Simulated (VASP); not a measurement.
# LaMg (Pm-3m) in VASP: single point with PBEsol

Aim: the single point of LaMg with PBEsol.

Program: VASP 6.6.1. These are calculated values, not measurements. Logs are shortened: lines on timing, memory, paths and dates and some standing lists are left out, and cuts for length are marked.

**1. The cell of the first run**

Symmetry: Pm-3m, No. 221, cubic system. The conventional cell has a = 3.965 Å, b = 3.965 Å, c = 3.965 Å, α = 90.00°, β = 90.00°, γ = 90.00°. La (site symmetry m-3m) has 8 Mg at 3.43 Å and 6 La at 3.96 Å within 4.5 Å. Mg (site symmetry m-3m) has 8 La at 3.43 Å and 6 Mg at 3.96 Å within 4.5 Å.

**2. Single point, PBEsol**

INCAR reads:

```
PREC     = Accurate       # precision mode
ENCUT    = 600            # plane-wave cutoff, eV
EDIFF    = 1E-6           # SCF threshold, eV
ISMEAR   = 1              # smearing method
SIGMA    = 0.05           # smearing width, eV
LREAL    = F              # projectors in reciprocal space
LASPH    = T              # aspherical terms in the spheres
NELM     = 200            # most SCF steps
ALGO     = Normal         # electronic algorithm
ISIF     = 2              # what is computed and relaxed
LWAVE    = F              # write WAVECAR
LCHARG   = F              # write CHGCAR
GGA      = PS             # functional
NBANDS   = 14             # bands
GGA_COMPAT= F            
LMAXMIX  = 6              # l up to which the mixer works
```

KPOINTS reads:

```
regular mesh
0
Gamma
  6 6 6
```

POSCAR reads:

```
LaMg
1.0
    3.9650000000      0.0000000000      0.0000000000
    0.0000000000      3.9650000000      0.0000000000
    0.0000000000      0.0000000000      3.9650000000
La Mg
1 1
Direct
    0.5000000000      0.5000000000      0.5000000000
    0.0000000000      0.0000000000      0.0000000000
```

Potentials or basis: VASP PAW PBE potentials, release 64 (La, Mg).

Launch:

```sh
$ cat potpaw_PBE.64/La/POTCAR potpaw_PBE.64/Mg/POTCAR > POTCAR
$ mpirun -np 1 vasp_std > vasp.out
```

OUTCAR:

```text
PREC = Accurate
   ENCUT = 600
   EDIFF = 1E-6
   ISMEAR = 1
   LREAL = F
   LASPH = T
   NELM = 200
   ISIF = 2
   GGA = PS

 ion  position               nearest neighbor table
   1  0.500  0.500  0.500-   2 3.43   2 3.43   2 3.43   2 3.43   2 3.43   2 3.43   2 3.43   2 3.43

   2  0.000  0.000  0.000-   1 3.43   1 3.43   1 3.43   1 3.43   1 3.43   1 3.43   1 3.43   1 3.43

  LATTYP: Found a simple cubic cell.
 ALAT       =     3.9650000000

  Lattice vectors:

 A1 = (   3.9650000000,   0.0000000000,   0.0000000000)
 A2 = (   0.0000000000,   3.9650000000,   0.0000000000)
 A3 = (   0.0000000000,   0.0000000000,   3.9650000000)

Analysis of symmetry for initial positions (statically):
=====================================================================
 Subroutine PRICEL returns:
 Original cell was already a primitive cell.

 Routine SETGRP: Setting up the symmetry group for a
 simple cubic supercell.

 Subroutine GETGRP returns: Found 48 space group operations
 (whereof 48 operations were pure point group operations)
 out of a pool of 48 trial point group operations.

The static configuration has the point symmetry O_h .

Analysis of symmetry for dynamics (positions and initial velocities):
=====================================================================
 Subroutine PRICEL returns:
 Original cell was already a primitive cell.

 Routine SETGRP: Setting up the symmetry group for a
 simple cubic supercell.

 Subroutine GETGRP returns: Found 48 space group operations
 (whereof 48 operations were pure point group operations)
 out of a pool of 48 trial point group operations.

The dynamic configuration has the point symmetry O_h .

 Subroutine INISYM returns: Found 48 space group operations
 (whereof 48 operations are pure point group operations),
 and found     1 'primitive' translations

----------------------------------------------------------------------------------------

                                     Primitive cell

  volume of cell :      62.3347

  direct lattice vectors                    reciprocal lattice vectors
     3.965000000  0.000000000  0.000000000     0.252206810  0.000000000  0.000000000
     0.000000000  3.965000000  0.000000000     0.000000000  0.252206810  0.000000000
     0.000000000  0.000000000  3.965000000     0.000000000  0.000000000  0.252206810

  length of vectors
     3.965000000  3.965000000  3.965000000     0.252206810  0.252206810  0.252206810

  position of ions in fractional coordinates (direct lattice)
     0.500000000  0.500000000  0.500000000
     0.000000000  0.000000000  0.000000000

  ion indices of the primitive-cell ions
   primitive index   ion index
                 1           1
                 2           2

----------------------------------------------------------------------------------------

 KPOINTS: regular mesh

Automatic generation of k-mesh.
 Grid dimensions read from file:
 generate k-points for:    6    6    6

 Generating k-lattice:

  Cartesian coordinates                     Fractional coordinates (reciprocal lattice)
     0.042034468  0.000000000  0.000000000     0.166666667  0.000000000  0.000000000
     0.000000000  0.042034468  0.000000000     0.000000000  0.166666667  0.000000000
     0.000000000  0.000000000  0.042034468     0.000000000  0.000000000  0.166666667

  Length of vectors
     0.042034468  0.042034468  0.042034468

  Shift w.r.t. Gamma in fractional coordinates (k-lattice)
     0.000000000  0.000000000  0.000000000

 Subroutine IBZKPT returns following result:
 ===========================================

 Found     20 irreducible k-points:

 Following reciprocal coordinates:
            Coordinates               Weight
  0.000000  0.000000  0.000000      1.000000
  0.166667  0.000000  0.000000      6.000000
  0.333333  0.000000  0.000000      6.000000
  0.500000  0.000000  0.000000      3.000000
  0.166667  0.166667  0.000000     12.000000
  0.333333  0.166667  0.000000     24.000000
[... 12 lines left out ...]
  0.500000  0.500000  0.333333      6.000000
  0.500000  0.500000  0.500000      1.000000
   k-points           NKPTS =     20   k-points in BZ     NKDIM =     20   number of bands    NBANDS=     14
   number of dos      NEDOS =    301   number of ions     NIONS =      2
   total plane-waves  NPLWV =  32768
   dimension x,y,z NGX =    32 NGY =   32 NGZ =   32
   dimension x,y,z NGXF=    64 NGYF=   64 NGZF=   64
   ions per type =               1   1
   NGX,Y,Z   is equivalent  to a cutoff of  13.42, 13.42, 13.42 a.u.
   NGXF,Y,Z  is equivalent  to a cutoff of  26.83, 26.83, 26.83 a.u.
 SYSTEM =  unknown system
   PREC   = accura    normal or accurate (medium, high low for compatibility)
   ISTART =      0    job   : 0-new  1-cont  2-samecut
   ICHARG =      2    charge: 1-file 2-atom 10-const
   ISPIN  =      1    spin polarized calculation?
   LNONCOLLINEAR =      F non collinear calculations
   LSORBIT =      F    spin-orbit coupling
   LASPH  =      T    aspherical Exc in radial PAW
   ENCUT  =  600.0 eV  44.10 Ry    6.64 a.u.   7.92  7.92  7.92*2*pi/ulx,y,z
   NELM   =    200;   NELMIN=  2; NELMDL= -5     # of ELM steps
   EDIFF  = 0.1E-05   stopping-criterion for ELM
   LREAL  =      F    real-space projection
   EDIFFG = 0.1E-04   stopping-criterion for IOM
   NSW    =      0    number of steps for IOM
   IBRION =     -1    ionic relax: 0-MD 1-quasi-New 2-CG
   NFREE  =      0    steps in history (QN), initial steepest desc. (CG)
   ISIF   =      2    stress and relaxation
   ISYM   =      2    0-nonsym 1-usesym 2-fastsym
   POTIM  = 0.5000    time-step for ionic-motion
   TEBEG  =    0.0;   TEEND  =   0.0 temperature during run
   PSTRESS=    0.0 pullay stress
   NELECT =      13.0000    total number of electrons
   NUPDOWN=      -1.0000    fix difference up-down
   EMIN   =  10.00;   EMAX   =-10.00  energy-range for DOS
   EFERMI =   0.00;   METHOD = LEGACY
   ISMEAR =     1;   SIGMA  =   0.05  broadening in eV -4-tet -1-fermi 0-gaus
   EFERMI_NEDOS =   21; number of points for ismear=-14 and -15
   IALGO  =     38    algorithm
   IMIX   =      4    mixing-type and parameters
     AMIX     =   0.40;   BMIX     =  1.00
     AMIX_MAG =   1.60;   BMIX_MAG =  1.00
  volume/ion in A,a.u.               =      31.17       210.33
  Fermi-wavevector in a.u.,A,eV,Ry     =   0.970836  1.834615 12.823811  0.942523
  Thomas-Fermi vector in A             =   2.101004
   LORBIT       =      0    0 simple, 1 ext, 2 COOP (PROOUT), +10 PAW based schemes
   GGA     = PS    functional components
   LHFCALC =     F    Hartree Fock is set to
   AEXX    =    0.0000 exact exchange contribution
   IVDW    =     0    specifies the selected vdW correction
   LEPSILON=     F    determine dielectric tensor
   LRPA    =     F    only Hartree local field effects (RPA)
 non-spin polarized calculation
 Methfessel and Paxton  Order N= 1 SIGMA  =   0.05
  energy-cutoff  :      600.00
  volume of cell :       62.33
 maximum number of plane-waves:      2103
 NGX is ok and might be reduce to    32
   NGX = 15   NGY = 15   NGZ = 15

 number of electron      12.9999999 magnetization

 Free energy of the ion-electron system (eV)
  ---------------------------------------------------
  ext. energy  EPLUGINS =         0.00000000
  ---------------------------------------------------
  free energy    TOTEN  =        -7.22671580 eV

  energy without entropy =       -7.22703742  energy(sigma->0) =       -7.22682301

 E-fermi :   5.3014     XC(G=0):  -9.1143

 val. band max:        5.2940258575   @ k =   0.3333   0.0000   0.0000
 cond. band min:       5.3704638000   @ k =   0.3333   0.1667   0.1667
 fundamental gap:      0.0764379425
 Fermi energy:         5.3014106501

 k-point     1 :       0.0000    0.0000    0.0000
  band No.  band energies     occupation
      1     -27.5588      2.00000
      2     -11.0128      2.00000
      3     -11.0128      2.00000
      4     -11.0128      2.00000
      5       0.5737      2.00000
      6       4.7816      2.00000
      7       4.7816      2.00000
      8       7.0284      0.00000
      9       7.0284      0.00000
     10       7.0284      0.00000
     11       7.1092      0.00000
     12       7.1092      0.00000
     13       7.1092      0.00000
     14       7.2884      0.00000

 k-point     2 :       0.1667    0.0000    0.0000
  band No.  band energies     occupation
      1     -27.5502      2.00000
      2     -11.1441      2.00000
      3     -11.0011      2.00000
      4     -11.0011      2.00000
      5       0.9436      2.00000
      6       4.9282      2.00000
      7       4.9291      2.00000
      8       6.8880      0.00000
      9       6.9986      0.00000
     10       6.9986      0.00000
     11       7.0574      0.00000
     12       7.1107      0.00000
     13       7.1107      0.00000
     14       7.2659      0.00000

 k-point     3 :       0.3333    0.0000    0.0000
  band No.  band energies     occupation
      1     -27.5329      2.00000
      2     -11.3933      2.00000
      3     -10.9775      2.00000
      4     -10.9775      2.00000
      5       1.9009      2.00000
      6       4.4938      2.00000
      7       5.2940      1.24698
      8       6.8129      0.00000
      9       6.8129      0.00000
     10       6.8854      0.00000
     11       6.8978      0.00000
     12       7.1181      0.00000
     13       7.1181      0.00000
     14       7.2253      0.00000

 k-point     4 :       0.5000    0.0000    0.0000
  band No.  band energies     occupation
      1     -27.5242      2.00000
      2     -11.5120      2.00000
      3     -10.9656      2.00000
      4     -10.9656      2.00000
      5       3.0603      2.00000
      6       3.3407      2.00000
      7       5.5440     -0.00000
      8       6.6266      0.00000
      9       6.6266      0.00000
     10       6.7576      0.00000
     11       7.0155      0.00000
     12       7.1227      0.00000
     13       7.1227      0.00000
     14       7.2069      0.00000

 k-point     5 :       0.1667    0.1667    0.0000
  band No.  band energies     occupation
      1     -27.5417      2.00000
      2     -11.1381      2.00000
      3     -11.1221      2.00000
      4     -10.9895      2.00000
      5       1.2898      2.00000
      6       4.9926      2.00000
      7       5.1590      2.00043
      8       6.5105      0.00000
      9       6.9755      0.00000
     10       6.9818      0.00000
     11       7.0401      0.00000
[... 208 lines left out ...]
 k-point    18 :       0.5000    0.3333    0.3333
  band No.  band energies     occupation
      1     -27.4746      2.00000
      2     -11.3992      2.00000
      3     -11.2786      2.00000
      4     -11.2685      2.00000
      5       3.2524      2.00000
      6       4.2468      2.00000
      7       4.3936      2.00000
      8       6.6142      0.00000
      9       6.8903      0.00000
     10       6.9806      0.00000
     11       7.0866      0.00000
     12       7.3036      0.00000
     13       7.3126      0.00000
     14       7.3581      0.00000

 k-point    19 :       0.5000    0.5000    0.3333
  band No.  band energies     occupation
      1     -27.4663      2.00000
      2     -11.3813      2.00000
      3     -11.3813      2.00000
      4     -11.2577      2.00000
      5       3.3327      2.00000
      6       4.1698      2.00000
      7       4.1698      2.00000
      8       6.2737     -0.00000
      9       6.9696      0.00000
     10       7.0979      0.00000
     11       7.0979      0.00000
     12       7.3213      0.00000
     13       7.3213      0.00000
     14       7.3349      0.00000

 k-point    20 :       0.5000    0.5000    0.5000
  band No.  band energies     occupation
      1     -27.4581      2.00000
      2     -11.3643      2.00000
      3     -11.3643      2.00000
      4     -11.3643      2.00000
      5       3.8329      2.00000
      6       3.8329      2.00000
      7       3.8329      2.00000
      8       5.6646     -0.00000
      9       7.1086      0.00000
     10       7.1086      0.00000
     11       7.1086      0.00000
     12       7.3257      0.00000
     13       7.3257      0.00000
     14       7.3257      0.00000

------------------------ aborting loop because EDIFF is reached ----------------------------------------

  FORCE on cell =-STRESS in cart. coord.  units (eV):
  Direction    XX          YY          ZZ          XY          YZ          ZX
  --------------------------------------------------------------------------------------
  -------------------------------------------------------------------------------------
  Total       -0.4265598     -0.4265598     -0.4265598     -0.0000000      0.0000000     -0.0000000
  in kB      -10.9637967    -10.9637967    -10.9637967     -0.0000000      0.0000000     -0.0000000
  external PRESSURE =     -10.9637967 kB  Pullay stress =       0.0000000 kB

 VOLUME and BASIS-vectors are now :
 -----------------------------------------------------------------------------
  energy-cutoff  :      600.00
  volume of cell :       62.33
      direct lattice vectors                 reciprocal lattice vectors
     3.965000000  0.000000000  0.000000000     0.252206810  0.000000000  0.000000000
     0.000000000  3.965000000  0.000000000     0.000000000  0.252206810  0.000000000
     0.000000000  0.000000000  3.965000000     0.000000000  0.000000000  0.252206810

 POSITION                                       TOTAL-FORCE (eV/Angst)
 -----------------------------------------------------------------------------------
      1.98250      1.98250      1.98250         0.000000      0.000000      0.000000
      0.00000      0.00000      0.00000         0.000000      0.000000      0.000000
 -----------------------------------------------------------------------------------
    total drift:                                0.000000     -0.000000     -0.000000

  FREE ENERGIE OF THE ION-ELECTRON SYSTEM (eV)
  ---------------------------------------------------
  free  energy   TOTEN  =        -7.2267158006 eV

  energy  without entropy=       -7.2270374211  energy(sigma->0) =       -7.22682301
```

It took 17 s on 1 thread of Intel Xeon Platinum 8375C at 2.90GHz (Ice Lake), shared host; peak memory 0.19 GiB.

What came out:

```
Free energy : -7.2267 eV
Pressure    : -1.1 GPa
```

Levels at points of the mesh, in eV from the Fermi level:
| k point | band 5 | band 6 | band 7 | band 8 | band 9 | band 10 |
| --- | --- | --- | --- | --- | --- | --- |
| (0.00, 0.00, 0.00) | -4.73 | -0.52 | -0.52 | 1.73 | 1.73 | 1.73 |
| (0.50, 0.00, 0.00) | -2.24 | -1.96 | 0.24 | 1.33 | 1.33 | 1.46 |
| (0.50, 0.50, 0.00) | -2.78 | -0.11 | 0.61 | 0.61 | 1.72 | 1.76 |
| (0.50, 0.50, 0.50) | -1.47 | -1.47 | -1.47 | 0.36 | 1.81 | 1.81 |

Caveat: the PAW data sets were made with another functional, which shifts forces and pressure a little; spin-orbit coupling is left out, which moves the levels of the heavy elements.
